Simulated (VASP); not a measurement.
# CaMg3 (P4/mmm) in VASP: single point with PBEsol

Aim: the single point of CaMg3 with PBEsol.

Program: VASP 6.6.1. These are calculated values, not measurements. Logs are shortened: lines on timing, memory, paths and dates and some standing lists are left out, and cuts for length are marked.

## 1. The cell of the first run

Symmetry: P4/mmm, No. 123, tetragonal system. The conventional cell has a = 4.754 Å, b = 4.754 Å, c = 4.516 Å, α = 90.00°, β = 90.00°, γ = 90.00°. Within 4.3 Å of Ca (site symmetry 4/mmm) lie 12 Mg at 3.28 to 3.36 Å. Within 4.3 Å of Mg (site symmetry 4/mmm) lie 8 Mg at 3.28 Å and 4 Ca at 3.36 Å. Within 4.3 Å of Mg (site symmetry mmm) lie 4 Ca at 3.28 Å and 8 Mg at 3.28 to 3.36 Å.

## 2. Single point, PBEsol

The input, INCAR:

```
PREC = Accurate
ENCUT = 600
EDIFF = 1E-6
ISMEAR = 1
SIGMA = 0.1
LREAL = F
LASPH = T
NELM = 120
ALGO = Normal
ISIF = 2
LWAVE = F
LCHARG = F
GGA = PS
NBANDS = 16
GGA_COMPAT = F
```

The input, KPOINTS:

```
regular mesh
0
Gamma
  7 7 7
```

The input, POSCAR:

```
CaMg3
1.0
    4.7539470000      0.0000000000      0.0000000000
    0.0000000000      4.7539470000      0.0000000000
    0.0000000000      0.0000000000      4.5162496500
Ca Mg
1 3
Direct
    0.0000000000      0.0000000000      0.0000000000
    0.5000000000      0.5000000000      0.0000000000
    0.5000000000      0.0000000000      0.5000000000
    0.0000000000      0.5000000000      0.5000000000
```

Potentials or basis: VASP PAW PBE potentials, release 64 (Ca_sv, Mg).

On the command line:

```bash
> cat potpaw_PBE.64/Ca_sv/POTCAR potpaw_PBE.64/Mg/POTCAR > POTCAR
> mpirun -np 1 vasp_std > vasp.out
```

OUTCAR:

```text
PREC = Accurate
   ENCUT = 600
   EDIFF = 1E-6
   ISMEAR = 1
   LREAL = F
   LASPH = T
   NELM = 120
   ISIF = 2
   GGA = PS

 ion  position               nearest neighbor table
   1  0.000  0.000  0.000-   3 3.28   4 3.28   3 3.28   4 3.28   4 3.28   4 3.28   3 3.28   3 3.28
                             2 3.36   2 3.36   2 3.36   2 3.36
   2  0.500  0.500  0.000-   3 3.28   4 3.28   3 3.28   4 3.28   3 3.28   3 3.28   4 3.28   4 3.28
                             1 3.36   1 3.36   1 3.36   1 3.36
   3  0.500  0.000  0.500-   1 3.28   2 3.28   1 3.28   2 3.28   2 3.28   2 3.28   1 3.28   1 3.28
                             4 3.36   4 3.36   4 3.36   4 3.36
   4  0.000  0.500  0.500-   1 3.28   2 3.28   1 3.28   2 3.28   1 3.28   1 3.28   2 3.28   2 3.28
                             3 3.36   3 3.36   3 3.36   3 3.36

  LATTYP: Found a simple tetragonal cell.
 ALAT       =     4.7539470000
 C/A-ratio  =     0.9500000000

  Lattice vectors:

 A1 = (   4.7539470000,   0.0000000000,   0.0000000000)
 A2 = (   0.0000000000,   4.7539470000,   0.0000000000)
 A3 = (   0.0000000000,   0.0000000000,   4.5162496500)

Analysis of symmetry for initial positions (statically):
=====================================================================
 Subroutine PRICEL returns:
 Original cell was already a primitive cell.

 Routine SETGRP: Setting up the symmetry group for a
 simple tetragonal supercell.

 Subroutine GETGRP returns: Found 16 space group operations
 (whereof 16 operations were pure point group operations)
 out of a pool of 16 trial point group operations.

The static configuration has the point symmetry D_4h.

Analysis of symmetry for dynamics (positions and initial velocities):
=====================================================================
 Subroutine PRICEL returns:
 Original cell was already a primitive cell.

 Routine SETGRP: Setting up the symmetry group for a
 simple tetragonal supercell.

 Subroutine GETGRP returns: Found 16 space group operations
 (whereof 16 operations were pure point group operations)
 out of a pool of 16 trial point group operations.

The dynamic configuration has the point symmetry D_4h.

 Subroutine INISYM returns: Found 16 space group operations
 (whereof 16 operations are pure point group operations),
 and found     1 'primitive' translations

----------------------------------------------------------------------------------------

                                     Primitive cell

  volume of cell :     102.0673

  direct lattice vectors                    reciprocal lattice vectors
     4.753947000  0.000000000  0.000000000     0.210351525  0.000000000  0.000000000
     0.000000000  4.753947000  0.000000000     0.000000000  0.210351525  0.000000000
     0.000000000  0.000000000  4.516249650     0.000000000  0.000000000  0.221422658

  length of vectors
     4.753947000  4.753947000  4.516249650     0.210351525  0.210351525  0.221422658

  position of ions in fractional coordinates (direct lattice)
     0.000000000  0.000000000  0.000000000
     0.500000000  0.500000000  0.000000000
     0.500000000  0.000000000  0.500000000
     0.000000000  0.500000000  0.500000000

  ion indices of the primitive-cell ions
   primitive index   ion index
                 1           1
                 2           2
                 3           3
                 4           4

----------------------------------------------------------------------------------------

 KPOINTS: regular mesh

Automatic generation of k-mesh.
 Grid dimensions read from file:
 generate k-points for:    7    7    7

 Generating k-lattice:

  Cartesian coordinates                     Fractional coordinates (reciprocal lattice)
     0.030050218  0.000000000  0.000000000     0.142857143  0.000000000  0.000000000
     0.000000000  0.030050218  0.000000000     0.000000000  0.142857143  0.000000000
     0.000000000  0.000000000  0.031631808     0.000000000  0.000000000  0.142857143

  Length of vectors
     0.030050218  0.030050218  0.031631808

  Shift w.r.t. Gamma in fractional coordinates (k-lattice)
     0.000000000  0.000000000  0.000000000

 Subroutine IBZKPT returns following result:
 ===========================================

 Found     40 irreducible k-points:

 Following reciprocal coordinates:
            Coordinates               Weight
  0.000000  0.000000  0.000000      1.000000
  0.142857  0.000000  0.000000      4.000000
  0.285714  0.000000  0.000000      4.000000
  0.428571  0.000000  0.000000      4.000000
  0.142857  0.142857  0.000000      4.000000
  0.285714  0.142857  0.000000      8.000000
[... 16 lines left out ...]
  0.285714  0.000000  0.285714      8.000000
  0.428571  0.000000  0.285714      8.000000
 [... further k-points ...]
   k-points           NKPTS =     40   k-points in BZ     NKDIM =     40   number of bands    NBANDS=     16
   number of dos      NEDOS =    301   number of ions     NIONS =      4
   total plane-waves  NPLWV =  57600
   dimension x,y,z NGX =    40 NGY =   40 NGZ =   36
   dimension x,y,z NGXF=    80 NGYF=   80 NGZF=   72
   ions per type =               1   3
   NGX,Y,Z   is equivalent  to a cutoff of  13.99, 13.99, 13.25 a.u.
   NGXF,Y,Z  is equivalent  to a cutoff of  27.98, 27.98, 26.50 a.u.
 SYSTEM =  unknown system
   PREC   = accura    normal or accurate (medium, high low for compatibility)
   ISTART =      0    job   : 0-new  1-cont  2-samecut
   ICHARG =      2    charge: 1-file 2-atom 10-const
   ISPIN  =      1    spin polarized calculation?
   LNONCOLLINEAR =      F non collinear calculations
   LSORBIT =      F    spin-orbit coupling
   LASPH  =      T    aspherical Exc in radial PAW
   ENCUT  =  600.0 eV  44.10 Ry    6.64 a.u.   9.49  9.49  9.02*2*pi/ulx,y,z
   NELM   =    120;   NELMIN=  2; NELMDL= -5     # of ELM steps
   EDIFF  = 0.1E-05   stopping-criterion for ELM
   LREAL  =      F    real-space projection
   EDIFFG = 0.1E-04   stopping-criterion for IOM
   NSW    =      0    number of steps for IOM
   IBRION =     -1    ionic relax: 0-MD 1-quasi-New 2-CG
   NFREE  =      0    steps in history (QN), initial steepest desc. (CG)
   ISIF   =      2    stress and relaxation
   ISYM   =      2    0-nonsym 1-usesym 2-fastsym
   POTIM  = 0.5000    time-step for ionic-motion
   TEBEG  =    0.0;   TEEND  =   0.0 temperature during run
   PSTRESS=    0.0 pullay stress
   NELECT =      16.0000    total number of electrons
   NUPDOWN=      -1.0000    fix difference up-down
   EMIN   =  10.00;   EMAX   =-10.00  energy-range for DOS
   EFERMI =   0.00;   METHOD = LEGACY
   ISMEAR =     1;   SIGMA  =   0.10  broadening in eV -4-tet -1-fermi 0-gaus
   EFERMI_NEDOS =   21; number of points for ismear=-14 and -15
   IALGO  =     38    algorithm
   IMIX   =      4    mixing-type and parameters
     AMIX     =   0.40;   BMIX     =  1.00
     AMIX_MAG =   1.60;   BMIX_MAG =  1.00
  volume/ion in A,a.u.               =      25.52       172.20
  Fermi-wavevector in a.u.,A,eV,Ry     =   0.882713  1.668085 10.601407  0.779181
  Thomas-Fermi vector in A             =   2.003381
   LORBIT       =      0    0 simple, 1 ext, 2 COOP (PROOUT), +10 PAW based schemes
   GGA     = PS    functional components
   LHFCALC =     F    Hartree Fock is set to
   AEXX    =    0.0000 exact exchange contribution
   IVDW    =     0    specifies the selected vdW correction
   LEPSILON=     F    determine dielectric tensor
   LRPA    =     F    only Hartree local field effects (RPA)
 non-spin polarized calculation
 Methfessel and Paxton  Order N= 1 SIGMA  =   0.10
  energy-cutoff  :      600.00
  volume of cell :      102.07
 maximum number of plane-waves:      3440
 NGX is ok and might be reduce to    40
   NGX = 19   NGY = 19   NGZ = 19

 number of electron      15.9999996 magnetization

 Free energy of the ion-electron system (eV)
  ---------------------------------------------------
  ext. energy  EPLUGINS =         0.00000000
  ---------------------------------------------------
  free energy    TOTEN  =        -7.43056382 eV

  energy without entropy =       -7.42732836  energy(sigma->0) =       -7.42948534

 E-fermi :   2.5686     XC(G=0):  -8.5619

 val. band max:        2.5656132580   @ k =   0.2857   0.1429   0.4286
 cond. band min:       2.5768200223   @ k =   0.4286   0.2857   0.4286
 fundamental gap:      0.0112067643
 Fermi energy:         2.5686468098

 k-point     1 :       0.0000    0.0000    0.0000
  band No.  band energies     occupation
      1     -38.3752      2.00000
      2     -19.5048      2.00000
      3     -19.5048      2.00000
      4     -19.4949      2.00000
      5      -3.5562      2.00000
      6       2.0154      2.00000
[... 8 lines left out ...]
     15       8.4010      0.00000
     16       8.4085      0.00000

 k-point     2 :       0.1429    0.0000    0.0000
  band No.  band energies     occupation
      1     -38.3751      2.00000
      2     -19.5073      2.00000
      3     -19.5046      2.00000
      4     -19.4947      2.00000
      5      -3.4131      2.00000
      6       1.0882      2.00000
[... 8 lines left out ...]
     15       7.3481      0.00000
     16       8.5345      0.00000

 k-point     3 :       0.2857    0.0000    0.0000
  band No.  band energies     occupation
      1     -38.3750      2.00000
      2     -19.5128      2.00000
      3     -19.5042      2.00000
      4     -19.4944      2.00000
      5      -2.9903      2.00000
      6      -0.1856      2.00000
[... 8 lines left out ...]
     15       6.4171      0.00000
     16       8.1240      0.00000

 k-point     4 :       0.4286    0.0000    0.0000
  band No.  band energies     occupation
      1     -38.3749      2.00000
      2     -19.5172      2.00000
      3     -19.5039      2.00000
      4     -19.4941      2.00000
      5      -2.3170      2.00000
      6      -1.3112      2.00000
[... 8 lines left out ...]
     15       6.0408      0.00000
     16       7.7617      0.00000
[... 324 lines left out ...]
 k-point    22 :       0.1429    0.0000    0.2857
  band No.  band energies     occupation
      1     -38.3747      2.00000
      2     -19.5081      2.00000
      3     -19.5061      2.00000
      4     -19.5036      2.00000
      5      -2.7911      2.00000
      6       0.2614      2.00000
[... 8 lines left out ...]
     15       6.7079      0.00000
     16       7.8194      0.00000

 k-point    23 :       0.2857    0.0000    0.2857
  band No.  band energies     occupation
      1     -38.3745      2.00000
      2     -19.5114      2.00000
      3     -19.5075      2.00000
      4     -19.5032      2.00000
      5      -2.3855      2.00000
      6       0.3426      2.00000
[... 8 lines left out ...]
     15       6.9922      0.00000
     16       7.2364      0.00000

 k-point    24 :       0.4286    0.0000    0.2857
  band No.  band energies     occupation
      1     -38.3744      2.00000
      2     -19.5156      2.00000
      3     -19.5070      2.00000
      4     -19.5029      2.00000
      5      -1.7510      2.00000
      6      -0.7257      2.00000
[... 8 lines left out ...]
     15       6.6702      0.00000
     16       6.8063      0.00000

 [... further k-points ...]
[... 5 lines left out ...]
  --------------------------------------------------------------------------------------
  -------------------------------------------------------------------------------------
  Total        0.4935864      0.4935864      1.2847936      0.0000000      0.0000000      0.0000000
  in kB        7.7479559      7.7479559     20.1677453      0.0000000      0.0000000      0.0000000
  external PRESSURE =      11.8878857 kB  Pullay stress =       0.0000000 kB

 VOLUME and BASIS-vectors are now :
 -----------------------------------------------------------------------------
  energy-cutoff  :      600.00
  volume of cell :      102.07
      direct lattice vectors                 reciprocal lattice vectors
     4.753947000  0.000000000  0.000000000     0.210351525  0.000000000  0.000000000
     0.000000000  4.753947000  0.000000000     0.000000000  0.210351525  0.000000000
     0.000000000  0.000000000  4.516249650     0.000000000  0.000000000  0.221422658

 POSITION                                       TOTAL-FORCE (eV/Angst)
 -----------------------------------------------------------------------------------
      0.00000      0.00000      0.00000         0.000000      0.000000      0.000000
      2.37697      2.37697      0.00000         0.000000      0.000000      0.000000
      2.37697      0.00000      2.25812         0.000000      0.000000      0.000000
      0.00000      2.37697      2.25812         0.000000      0.000000      0.000000
 -----------------------------------------------------------------------------------
    total drift:                               -0.000000     -0.000000      0.000000

  FREE ENERGIE OF THE ION-ELECTRON SYSTEM (eV)
  ---------------------------------------------------
  free  energy   TOTEN  =        -7.4305638235 eV

  energy  without entropy=       -7.4273283625  energy(sigma->0) =       -7.42948534
```

It took 54 s on 1 thread of Intel Xeon 8481C, shared host; peak memory 0.28 GiB.

What came out:

```yaml
Free_energy: -7.4306 eV
Pressure: 1.2 GPa
Band_gap_on_the_k_mesh: zero (bands 8 and 9 overlap by 1.18 eV)
```

Stress tensor (GPa, compression positive):
```
0.77 0.00 0.00
0.00 0.77 0.00
0.00 0.00 2.02
```

Caveat: the PAW data sets were made with another functional, which shifts forces and pressure a little.
